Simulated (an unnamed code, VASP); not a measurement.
## Li2O: VASP beside the unnamed code

One calculation is typed for both programs; each brings its own data sets and cutoff. How far apart do they land?

Calculated with the unnamed code; plane waves, with VASP 6.6.1 beside it; relaxation of cell and atoms at PBE.

## 1. The structure

The structure is cubic, space group Fm-3m (No. 225). The conventional cell has a = 4.620 Å, b = 4.620 Å, c = 4.620 Å, α = 90.00°, β = 90.00°, γ = 90.00°. Li has 4 O at 2.00 Å nearest. Nearest to O lie 8 Li at 2.00 Å. Farther neighbours and most contacts between anions are not listed.

## 2. The unnamed code: relaxation of cell and atoms, PBE

The unnamed code runs on its default PAW (the set named soft_2) files.

The relaxed volume is the usual yardstick between codes: its relative difference is about their pressure difference at one cell divided by the bulk modulus.

Input file input.yaml:

```yaml
crystal:
  lattice:
    - [0.0, 2.31, 2.31]
    - [2.31, 0.0, 2.31]
    - [2.31, 2.31, 0.0]
  atoms:
    - { symbol: Li, position: [0.25, 0.25, 0.25] }
    - { symbol: Li, position: [0.75, 0.75, 0.75] }
    - { symbol: O, position: [0.0, 0.0, 0.0] }
hamiltonian:
  xc: pbe
  pseudopotentials: { kind: paw }
kpoints:
  mp_grid: { grid: [8, 8, 8] }
scf:
  occupations: { method: fermi_dirac, width: 0.05 }
relax:
  f_tol: 0.01
  max_steps: 60
  cell: { stress_tol: 0.05 }
output:
  forces: true
  stress: true
  write_density: true
  write_potential: true
  elf: true
  volumetric_format: npy
```

Launch:

```sh
> dft run input.yaml --threads 4 --pin off --max-ram 9216MiB --backend cpu --events-out ev --progress --plain --runs-dir out
```

Numbers of over 12 decimals in the logs are rounded to 6 here.

Log:

```text
Engine: dft, x86_64-unknown-linux-gnu
Pseudopotentials: kind: paw
Pseudopotential: Li, paw, valence charge 3, recommended cutoff 420 eV (normal), Li.paw
Pseudopotential: O, paw, valence charge 6, recommended cutoff 420 eV (normal), O.paw
Functional definition: PBE
  parameter kappa = 0.804
  parameter beta = 0.066725
  exchange = pbe_x(kappa = kappa, mu = beta*pi^2/3)
  correlation = pbe_c(beta = beta)
Crystal: 3 atoms, lattice volume = 24.653 Å³
Basis set: ecut = 420 eV, 531 PW (Γ), exchange–correlation on 48×48×48 points (8 copies of the dense FFT grid, shifted against one another)
Bands: 10, of which v1, the nominal top of the filled ones, is band 6 counted from 1 (5 counted from 0)
Symmetry: 48 space group operations
Space group: Fm-3m (ITA 225), of the structure as read, at distance tolerance 2.9e-5 Å
k-points: 29 of 512
Non-local potential: Li, projectors of the file, l = 0: 3, l = 1: 2, l = 2: 1
Non-local potential: O, projectors of the file, l = 0: 2, l = 1: 2, l = 2: 1
PAW form: soft (Blöchl's): semilocal exchange-correlation on the pseudo side does not see the compensation charge
PAW one-centre angular grid: Li, 110 points (default); XC on 64 Gauss nodes
PAW one-centre angular grid: O, 110 points (default); XC on 64 Gauss nodes
Initial density: superposition of atomic densities (neutral atoms: chi_scale 0, normalization atom), corrected by the library's trained network
Initial wavefunctions: pseudopotential atomic-orbital guess
Functional: x = pbe(κ = 0.804, μ = 0.219515), c = pbe(β = 0.066725)
SCF iter   1: F=—  HF=-979.862703 eV  |F-HF|=—  |Δ(HF+E_count)|=         —  Δρ=5.02e-4  dr2=1.10e-5  ethr=1.77e-3  ⟨swp⟩=5.2  Hψ=1630  notcnv=0
preconditioner: auto → none  [insulator: Δε(μ)=4.987 eV  Ē_g=15.915 eV  σ=0.050 eV  W_gap=1.00  n_scr=8 (ndim 8)  ℏωp=21.2 eV  f_vac=0.000  D(μ)=0.00/eV (n_scr^D=0)  ε∞_Penn≈2.8]
SCF iter   2: F=—  HF=-979.862681 eV  |F-HF|=—  |Δ(HF+E_count)|=   2.12e-5  Δρ=5.94e-4  dr2=6.77e-5  ethr=9.15e-8  ⟨swp⟩=2.4  Hψ=689  notcnv=0
SCF iter   3: F=—  HF=-979.862686 eV  |F-HF|=—  |Δ(HF+E_count)|=   4.82e-6  Δρ=2.74e-4  dr2=1.44e-5  ethr=9.15e-8  ⟨swp⟩=2.0  Hψ=406  notcnv=0
SCF iter   4: F=—  HF=-979.862693 eV  |F-HF|=—  |Δ(HF+E_count)|=   7.12e-6  Δρ=4.13e-5  dr2=1.96e-7  ethr=9.15e-8  ⟨swp⟩=2.0  Hψ=406  notcnv=0
iter 5 did not close the SCF: its close was put off for the readings that it lacked (scf_convergence_deferred on its scf_iter line)
SCF iter   5: F=-979.862693 eV  HF=-979.862693 eV  |F-HF|=1.61e-8  |Δ(HF+E_count)|=   2.11e-8  Δρ=1.09e-5  dr2=2.14e-8  ethr=1.64e-9  ⟨swp⟩=1.9  Hψ=354  notcnv=0
SCF iter   6: F=-979.862693 eV  HF=-979.862693 eV  |F-HF|=1.78e-9  |Δ(HF+E_count)|=   3.86e-9  Δρ=3.40e-6  dr2=2.28e-9  ethr=1.79e-10  ⟨swp⟩=4.3  Hψ=1175  notcnv=0
SCF 1 converged in 6 iterations: F = -979.862693 eV  dr2 = 2.28e-9
  greatest PAW one-centre occupation: 1.000 electrons in one spin orbital (limit 2), on the Li atom at site 1 (counted from 0), in its partial waves of l = 0
relax step   1: F+E_penalty+E_count = -979.86269323 eV  Δ(F+E_penalty+E_count) = +0.000e0 eV  max|allowed force component| = 1.850e-17 eV/Å  Δτ_max = 0.0000 Å  P = +0.319 GPa  Ω = 24.653 Å³  (6 SCF iters, dr2 threshold 1.00e-7 eV, accepted)
[...]
relax step   2: F+E_penalty+E_count = -979.86265124 eV  Δ(F+E_penalty+E_count) = +4.200e-5 eV  max|allowed force component| = 1.480e-16 eV/Å  Δτ_max = 0.0000 Å  P = +0.211 GPa  Ω = 24.684 Å³  energy of the carried Pulay correction = -9.341e-5 eV  (6 SCF iters, dr2 threshold 2.54e-7 eV, accepted)
[...]
relax step   3: F+E_penalty+E_count = -979.86250803 eV  Δ(F+E_penalty+E_count) = +1.432e-4 eV  max|allowed force component| = 1.172e-16 eV/Å  Δτ_max = 0.0000 Å  P = +0.000 GPa  Ω = 24.745 Å³  energy of the carried Pulay correction = -2.769e-4 eV  (6 SCF iters, dr2 threshold 1.11e-7 eV, accepted)
[...]
relax step   4: F+E_penalty+E_count = -979.86276136 eV  Δ(F+E_penalty+E_count) = -2.533e-4 eV  max|allowed force component| = 6.168e-17 eV/Å  Δτ_max = 0.0000 Å  P = +0.019 GPa  Ω = 24.745 Å³  stress off target by 1.88e-2 GPa  SCF on the basis re-selected at this cell (its energy is not comparable with the rows above)  (6 SCF iters)
basis re-selected at this cell: Δ(F+E_penalty+E_count) = -2.533e-4 eV, ΔP = +0.018 GPa vs the last step (what re-selecting the basis moved, of the pressure what is left beyond the Pulay correction that the steps carried, after the strain that the cell walked since its last selection, with what the two solves' SCF thresholds leave and, on support functions, any second-order correction that the steps lacked; it is no m [...]
SCF converged after 6 iterations
Free energy (F): -979.862761 eV
Harris-Foulkes:  -979.862761 eV  (|F-HF|=2.27e-13)
Internal energy: -979.862761 eV  (E = F + TS)
E sigma→0 (E₀):  -979.862761 eV
Fermi energy:    5.424142 eV
--- Per-component energies (eV) ---
  E_band       = -174.049009
  E_kinetic    = 222.564132
  E_local      = -569.040884  (includes V_loc(G=0)·N_el)
  E_nonlocal   = -18.099264
  E_hartree    = 188.209769
  E_xc         = -97.536658
  E_vxc        = -124.821568  (∫ρ·V_xc dr)
  E_paw        = -200.209966  (= ΣΔE_a)
  E_vpaw       = -61.073602  (= ΣTr[D̂ρ^β])
  E_aug_tail   = 0.002613  (compensation charges beyond the density's cutoff)
  E_ewald      = -505.752503
  E_smearing   = -0.000000  (= −TS)
  E_closure    = -0.000000  (closes the sum)
  Σ components = -979.862761   (vs F -979.862761, Δ=0.00e0)
--- Forces (eV/Å), atoms counted from 1 ---
  atom   1  Li    -0.00000000    -0.00000000    -0.00000000
  atom   2  Li     0.00000000     0.00000000     0.00000000
  atom   3  O     -0.00000000     0.00000000    -0.00000000
  max |Σ_I F_I| component: 3.70e-17 eV/Å
--- Stress (GPa, compression-positive) ---
        0.018847      -0.000000      -0.000000
       -0.000000       0.018847      -0.000000
       -0.000000      -0.000000       0.018847
  P = ⅓ Tr σ = 0.0188 GPa (0.188 kbar)
--- Band table (eV; the first three rows and the last of 29) ---
  k-point 0: bands = ["-40.0615", "-39.7360", "-12.5328", "2.9027", "2.9027", "2.9027", "8.1395", "14.8235", "14.8235", "14.8235"]
  k-point 1: bands = ["-40.0471", "-39.7466", "-12.5030", "2.3942", "2.8320", "2.8320", "8.5583", "14.8375", "15.0375", "15.0375"]
  k-point 2: bands = ["-40.0072", "-39.7776", "-12.4274", "1.3576", "2.6694", "2.6694", "9.5589", "14.6029", "15.2963", "15.2963"]
  k-point 28: bands = ["-39.8812", "-39.8812", "-12.2523", "1.0947", "1.4206", "1.4206", "10.0703", "13.3027", "16.9638", "16.9638"]
--- Relaxed structure (3 steps of the walk, 3 accepted, 1 SCFs on fresh bases) ---
  F+E_penalty+E_count = -979.86276136 eV   max|allowed force component| = 6.168e-17 eV/Å   (the final SCF, on the basis selected at the relaxed cell)
  cell:  # Å, volume = 24.7451 Å³
    - [0, 2.312880, 2.312880]
    - [2.312880, 0, 2.312880]
    - [2.312880, 2.312880, 0]
  atoms:
    - { symbol: Li, position: [0.25, 0.25, 0.25] }
    - { symbol: Li, position: [0.75, 0.75, 0.75] }
    - { symbol: O, position: [0, 0, 0] }
```

Run time: 1.5 s. Hardware: 4 threads of Intel Xeon at 2.80GHz (Skylake/Cascade Lake), shared host; peak memory 0.35 GiB.

## 3. VASP: relaxation of cell and atoms, PBE

The same cell, functional, mesh and smearing now go to VASP, with its own data sets and cutoff.

Lines of VASP's logs that name or quote its potential files are left out.

Input file INCAR:

```
SYSTEM = Li2O
PREC = Accurate
ENCUT = 700
EDIFF = 1E-06
NELM = 100
ISMEAR = -1
SIGMA = 0.05
LREAL = .FALSE.
ALGO = Normal
GGA = PE
NBANDS = 12
LORBIT = 11
LWAVE = .FALSE.
LCHARG = .FALSE.
KPAR = 2
IBRION = 2
NSW = 60
ISIF = 3
EDIFFG = -0.01
```

Input file POSCAR:

```
Li2O
1.0
    0.0000000000      2.3100000000      2.3100000000
    2.3100000000      0.0000000000      2.3100000000
    2.3100000000      2.3100000000      0.0000000000
Li O
2 1
Direct
    0.2500000000      0.2500000000      0.2500000000
    0.7500000000      0.7500000000      0.7500000000
    0.0000000000      0.0000000000      0.0000000000
```

Input file KPOINTS:

```
Automatic mesh
0
Gamma
8 8 8
0 0 0
```

PAW data sets: Li_sv and O (PBE family, release 64).

Launch:

```sh
> mpirun -np 2 vasp_std
```

Log:

```text
[banner, memory and clock lines left out]
running    2 mpi-ranks, on    1 nodes
 distrk:  each k-point on    1 cores,    2 groups
 distr:  one band on    1 cores,    1 groups

 POSCAR found type information on POSCAR LiO
 POSCAR found :  2 types and       3 ions
 LDA part: xc-table for (Slater+PW92), standard interpolation
 POSCAR, INCAR and KPOINTS ok, starting setup
 FFT: planning ... GRIDC
 FFT: planning ... GRID_SOFT
 FFT: planning ... GRID
 WAVECAR not read
 entering main loop
       N       E                     dE             d eps       ncg     rms          rms(c)
DAV:   1     0.545171631976E+02    0.54517E+02   -0.69505E+03   696   0.132E+03
DAV:   2    -0.979529166735E+01   -0.64312E+02   -0.61582E+02   832   0.261E+02
DAV:   3    -0.160838609510E+02   -0.62886E+01   -0.62408E+01  1284   0.603E+01
DAV:   4    -0.161295371810E+02   -0.45676E-01   -0.45668E-01   812   0.720E+00
DAV:   5    -0.161301641427E+02   -0.62696E-03   -0.62695E-03   904   0.534E-01    0.748E+00
DAV:   6    -0.143915486756E+02    0.17386E+01   -0.88168E+00   716   0.165E+01    0.287E+00
DAV:   7    -0.143576180810E+02    0.33931E-01   -0.20195E-01   796   0.331E+00    0.149E+00
DAV:   8    -0.143564209554E+02    0.11971E-02   -0.64922E-02   852   0.271E+00    0.405E-01
DAV:   9    -0.143547580646E+02    0.16629E-02   -0.58304E-03   812   0.681E-01    0.119E-01
DAV:  10    -0.143552290518E+02   -0.47099E-03   -0.92595E-04   756   0.223E-01    0.464E-02
DAV:  11    -0.143552131831E+02    0.15869E-04   -0.35883E-05   904   0.674E-02    0.118E-02
DAV:  12    -0.143552151145E+02   -0.19314E-05   -0.61198E-06   844   0.230E-02    0.509E-03
DAV:  13    -0.143552149649E+02    0.14960E-06   -0.15786E-06   772   0.116E-02
   1 F= -.14355215E+02 E0= -.14355215E+02  d E =-.143552E+02
 curvature:   0.00 expect dE= 0.000E+00 dE for cont linesearch  0.000E+00
 trial: gam= 0.00000 g(F)=  0.110E-47 g(S)=  0.312E-04 ort = 0.000E+00 (trialstep = 0.100E+01)
 search vector abs. value=  0.312E-04
 reached required accuracy - stopping structural energy minimisation
```

OUTCAR, selected parts (step 3):

```text
ion  position               nearest neighbor table
   1  0.250  0.250  0.250-   3 2.00   3 2.00   3 2.00   3 2.00   2 2.31   2 2.31   2 2.31   2 2.31
                             2 2.31   2 2.31
   2  0.750  0.750  0.750-   3 2.00   3 2.00   3 2.00   3 2.00   1 2.31   1 2.31   1 2.31   1 2.31
                             1 2.31   1 2.31
   3  0.000  0.000  0.000-   2 2.00   2 2.00   2 2.00   1 2.00   2 2.00   1 2.00   1 2.00   1 2.00

  LATTYP: Found a face centered cubic cell.
 ALAT       =     4.6200000000

 Subroutine GETGRP returns: Found 48 space group operations
 (whereof 48 operations were pure point group operations)

The static configuration has the point symmetry O_h .

 Found     29 irreducible k-points:

   k-points           NKPTS =     29   k-points in BZ     NKDIM =     29   number of bands    NBANDS=     12

   dimension x,y,z NGX =    28 NGY =   28 NGZ =   28
   dimension x,y,z NGXF=    56 NGYF=   56 NGZF=   56

   ENCUT  =  700.0 eV  51.45 Ry    7.17 a.u.   7.05  7.05  7.05*2*pi/ulx,y,z

   NELECT =      12.0000    total number of electrons

 k-points in reciprocal lattice and weights: Automatic mesh
   0.00000000  0.00000000  0.00000000       0.002
   0.12500000  0.00000000  0.00000000       0.016
   0.25000000  0.00000000  0.00000000       0.016
   0.37500000  0.00000000  0.00000000       0.016
   0.50000000  0.00000000  0.00000000       0.008
   0.12500000  0.12500000  0.00000000       0.012
   0.25000000  0.12500000  0.00000000       0.047
   0.37500000  0.12500000  0.00000000       0.047
   0.50000000  0.12500000  0.00000000       0.047
[...]
-0.37500000  0.50000000  0.12500000       0.023
  -0.25000000  0.50000000  0.25000000       0.012

 average (electrostatic) potential at core
       1 -60.5630       2 -60.5630       3 -71.0271

 E-fermi :   2.4370

 k-point     1 :       0.0000    0.0000    0.0000
  band No.  band energies     occupation
    ...
      2     -41.3231      2.00000
      3     -14.1141      2.00000
      4       1.3334      2.00000
      5       1.3334      2.00000
      6       1.3334      2.00000
      7       6.6049      0.00000
      8      13.2681      0.00000
      9      13.2681      0.00000
     10      13.2681      0.00000
     11      20.3299      0.00000
    ...

 k-point     2 :       0.1250    0.0000    0.0000
  band No.  band energies     occupation
    ...
      2     -41.3337      2.00000
      3     -14.0840      2.00000
      4       0.8231      2.00000
      5       1.2617      2.00000
      6       1.2617      2.00000
      7       7.0215      0.00000
      8      13.2853      0.00000
      9      13.4831      0.00000
     10      13.4831      0.00000
     11      18.9810      0.00000
    ...

 k-point     3 :       0.2500    0.0000    0.0000
  band No.  band energies     occupation
    ...
      2     -41.3649      2.00000
      3     -14.0075      2.00000
      4      -0.2186      2.00000
      5       1.0983      2.00000
      6       1.0983      2.00000
      7       8.0187      0.00000
      8      13.0574      0.00000
      9      13.7413      0.00000
     10      13.7413      0.00000
     11      18.1267      0.00000
    ...

  Total       -0.0254142     -0.0254142     -0.0254142      0.0000000     -0.0000000      0.0000000
  in kB       -1.6516594     -1.6516594     -1.6516594      0.0000000     -0.0000000      0.0000000
  external PRESSURE =      -1.6516594 kB  Pullay stress =       0.0000000 kB

  energy-cutoff  :      700.00
  volume of cell :       24.65
      direct lattice vectors                 reciprocal lattice vectors
     0.000000000  2.310000000  2.310000000    -0.216450216  0.216450216  0.216450216
     2.310000000  0.000000000  2.310000000     0.216450216 -0.216450216  0.216450216
     2.310000000  2.310000000  0.000000000     0.216450216  0.216450216 -0.216450216

 POSITION                                       TOTAL-FORCE (eV/Angst)
 -----------------------------------------------------------------------------------
      1.15500      1.15500      1.15500        -0.000000     -0.000000     -0.000000
      3.46500      3.46500      3.46500         0.000000      0.000000      0.000000
      0.00000      0.00000      0.00000         0.000000      0.000000      0.000000
 -----------------------------------------------------------------------------------
    total drift:                                0.000000      0.000000      0.000000

  FREE ENERGIE OF THE ION-ELECTRON SYSTEM (eV)
  ---------------------------------------------------
  free  energy   TOTEN  =       -14.3552149649 eV

  energy  without entropy=      -14.3552149649  energy(sigma->0) =      -14.35521496

 reached required accuracy - stopping structural energy minimisation

 total charge
# of ion       s       p       d       tot
------------------------------------------
    1        2.036   0.082   0.000   2.118
    2        2.036   0.082   0.000   2.118
    3        1.530   3.502   0.000   5.032
--------------------------------------------------
tot          5.602   3.667   0.000   9.269

[... 3 further parts left out ...]
```

CONTCAR:

```
Li2O
   1.00000000000000
     0.0000000000000000    2.3100000000000001    2.3100000000000001
     2.3100000000000001    0.0000000000000000    2.3100000000000001
     2.3100000000000001    2.3100000000000001    0.0000000000000000
  Li              O
     2     1
Direct
     0.2500000000000000    0.2500000000000000    0.2500000000000000
     0.7500000000000000    0.7500000000000000    0.7500000000000000
     0.0000000000000000    0.0000000000000000    0.0000000000000000
```

## 4. Differences

Known differences besides the PAW data sets themselves: both relaxations stop at a tolerance, which leaves soft axes loose, and VASP keeps its plane-wave basis; the cutoff is 420 eV in the unnamed code and 700 eV in VASP; VASP leaves aspherical gradient terms in its spheres out (LASPH is not set), the unnamed code keeps them; the unnamed code adds a Pulay correction to the stress that steers its cell, VASP none. Total energies have different zeros and are not compared.

The two programs side by side:

| quantity | unnamed code | VASP | difference |
| --- | --- | --- | --- |
| volume (Å³) | 24.75 | 24.65 | +0.37 % |
| edge a after relaxation, in the typed setting (Å) | 3.271 | 3.267 | +0.13 % |

The walks stopped with 0.02 GPa left in the unnamed code and -0.17 GPa in VASP; each walk ends within a tolerance, so the volume difference is uncertain by about these residues over the bulk modulus, most in soft cells.

## 5. Outcome

```json
{
 "difference in volume (relaxation of cell and atoms, PBE)": "0.37 %"
}
```

What this shows: The difference in volume is 0.37 % (relaxation of cell and atoms, PBE), within the 1.2 % picked in this series as the mark of a large difference, as far as the stopping tolerances let one tell. Differences of this kind measure data sets and numerical settings, not the functional's error against experiment.

[Lines on the potential files, build, host, timing and source positions are cut from VASP's logs without a mark.]

[Logs are printed without paths, hosts, clocks, repeated set-up lines and the standing remarks that a program may print on its own settings, such as how far it seeks lower states.]

[Hosts, paths, dates, database ids (printed as entryN), source tags and the programs' standing remarks are cut or masked in the printed files.]
